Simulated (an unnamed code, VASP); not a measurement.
**PtS2N: VASP beside the unnamed code**

INCAR

```
ALGO     = Normal         # electronic algorithm
DIPOL    = 0.5 0.5 0.321
EDIFF    = 1E-6           # SCF threshold, eV
ENCUT    = 520            # plane-wave cutoff, eV
GGA      = PE             # functional
IDIPOL   = 3            
ISIF     = 2              # what is computed and relaxed
ISMEAR   = 0              # smearing method
ISPIN    = 2              # spin polarisation
IVDW     = 12             # dispersion correction
LASPH    = T              # aspherical terms in the spheres
LCHARG   = T              # write CHGCAR
LDIPOL   = T            
LELF     = T              # ELF
LMAXMIX  = 4              # l up to which the mixer works
LORBIT   = 11             # projections on sites
LREAL    = F              # projectors in reciprocal space
LVACPOTAV= T            
LVHAR    = T            
LWAVE    = F              # write WAVECAR
MAGMOM   = 0 0 0 3        # initial moments
NBANDS   = 26             # bands
NELM     = 150            # most SCF steps
PREC     = Accurate       # precision mode
SIGMA    = 0.05           # smearing width, eV
```

KPOINTS

```
k-points
0
Gamma
  9 9 1
```

File POSCAR:

```
PtS2N
1.0
    3.5414392908      0.0000000000      0.0000000000
   -1.7707196454      3.0669763918      0.0000000000
    0.0000000000      0.0000000000     19.4835763951
S Pt N
2 1 1
Direct
    0.6666666667      0.3333333333      0.2053011172
    0.3333333333      0.6666666667      0.3327713693
    0.0000000000      0.0000000000      0.2690362432
    0.6666666667      0.3333333333      0.4769954041
```

Input for the unnamed code:

```yaml
crystal:
  lattice:
    - [3.5414392908, 0.0, 0.0]
    - [-1.7707196454, 3.0669763918, 0.0]
    - [0.0, 0.0, 19.4835763951]
  atoms:
    - { symbol: S, position: [0.6666666667, 0.3333333333, 0.2053011172] }
    - { symbol: Pt, position: [0.0, 0.0, 0.2690362432] }
    - { symbol: S, position: [0.3333333333, 0.6666666667, 0.3327713693] }
    - { symbol: "N", position: [0.6666666667, 0.3333333333, 0.4769954041], spin: 3.0 }
basis:
  ecutwfc: 420
kpoints:
  mp_grid: { grid: [9, 9, 1] }
hamiltonian:
  xc: pbe
  dispersion: d3bj
scf:
  occupations: { method: gaussian, width: 0.05 }
output:
  forces: true
  eigenvalues: true
  populations: true
magnetization:
  spin_polarized: true
efield:
  axis: 3
  dipole_correction: true
  ramp_width: 0.04
```

Alike in both runs: task single point; functional PBE; dispersion D3(BJ); k mesh 9 × 9 × 1; occupations gaussian, width 0.05 eV; collinear spin.

|  | VASP | unnamed code |
| --- | --- | --- |
| version | VASP 6.6.1 | unnamed code |
| potentials or method | VASP PAW PBE potentials, release 64 (S, Pt, N) | scalar-relativistic, plane waves, PAW |
| plane-wave cutoff (eV) | 520 | 420 |
| valence electrons in the cell | 27 | 35 |

|  | VASP | unnamed code | unnamed code less VASP |
| --- | --- | --- | --- |
| gap on the k mesh at the Fermi level (eV) | 1.50 | 1.51 | +0.008 |
| least direct gap on the mesh (eV) | 1.66 | 1.66 | -0.002 |
| rms of the force components (eV/Å) | 0.027 | 0.027 | -0.0005 |
| net moment per atom (μB) | 0.75 | 0.75 | 0.000 |
| size of the moment on the site where the two differ most (μB) | 1.93 | 2.84 | +0.903 |

Site moments also hang on the region over which each program counts them. The two sets of potentials don't hold the same shells in valence. The unnamed code warned: «stability_check_not_made».

Caveats: spin-orbit coupling is left out, which moves the levels of the heavy elements; the cell's inner coordinates are idealised or old, which leaves forces on the atoms.

How long it took:

|  | VASP | unnamed code |
| --- | --- | --- |
| wall time | not given | 7.6 s |
| run on | 1 core | 1 thread |
| processor | Intel Xeon 6975P-C (Granite Rapids) | Intel Xeon 6975P-C (Granite Rapids) |
| launch command | `mpirun -np 1 vasp_std > vasp.out` | `dft run input.yaml --threads 1 --pin off --max-ram 3072MiB --backend cpu --events-out ev --progress --plain --runs-dir out` |

Each time is that of a single run on a shared host, so it is rough. A time includes anything else that the run computed. The unnamed code was a development build. These times show the scale of the cost.
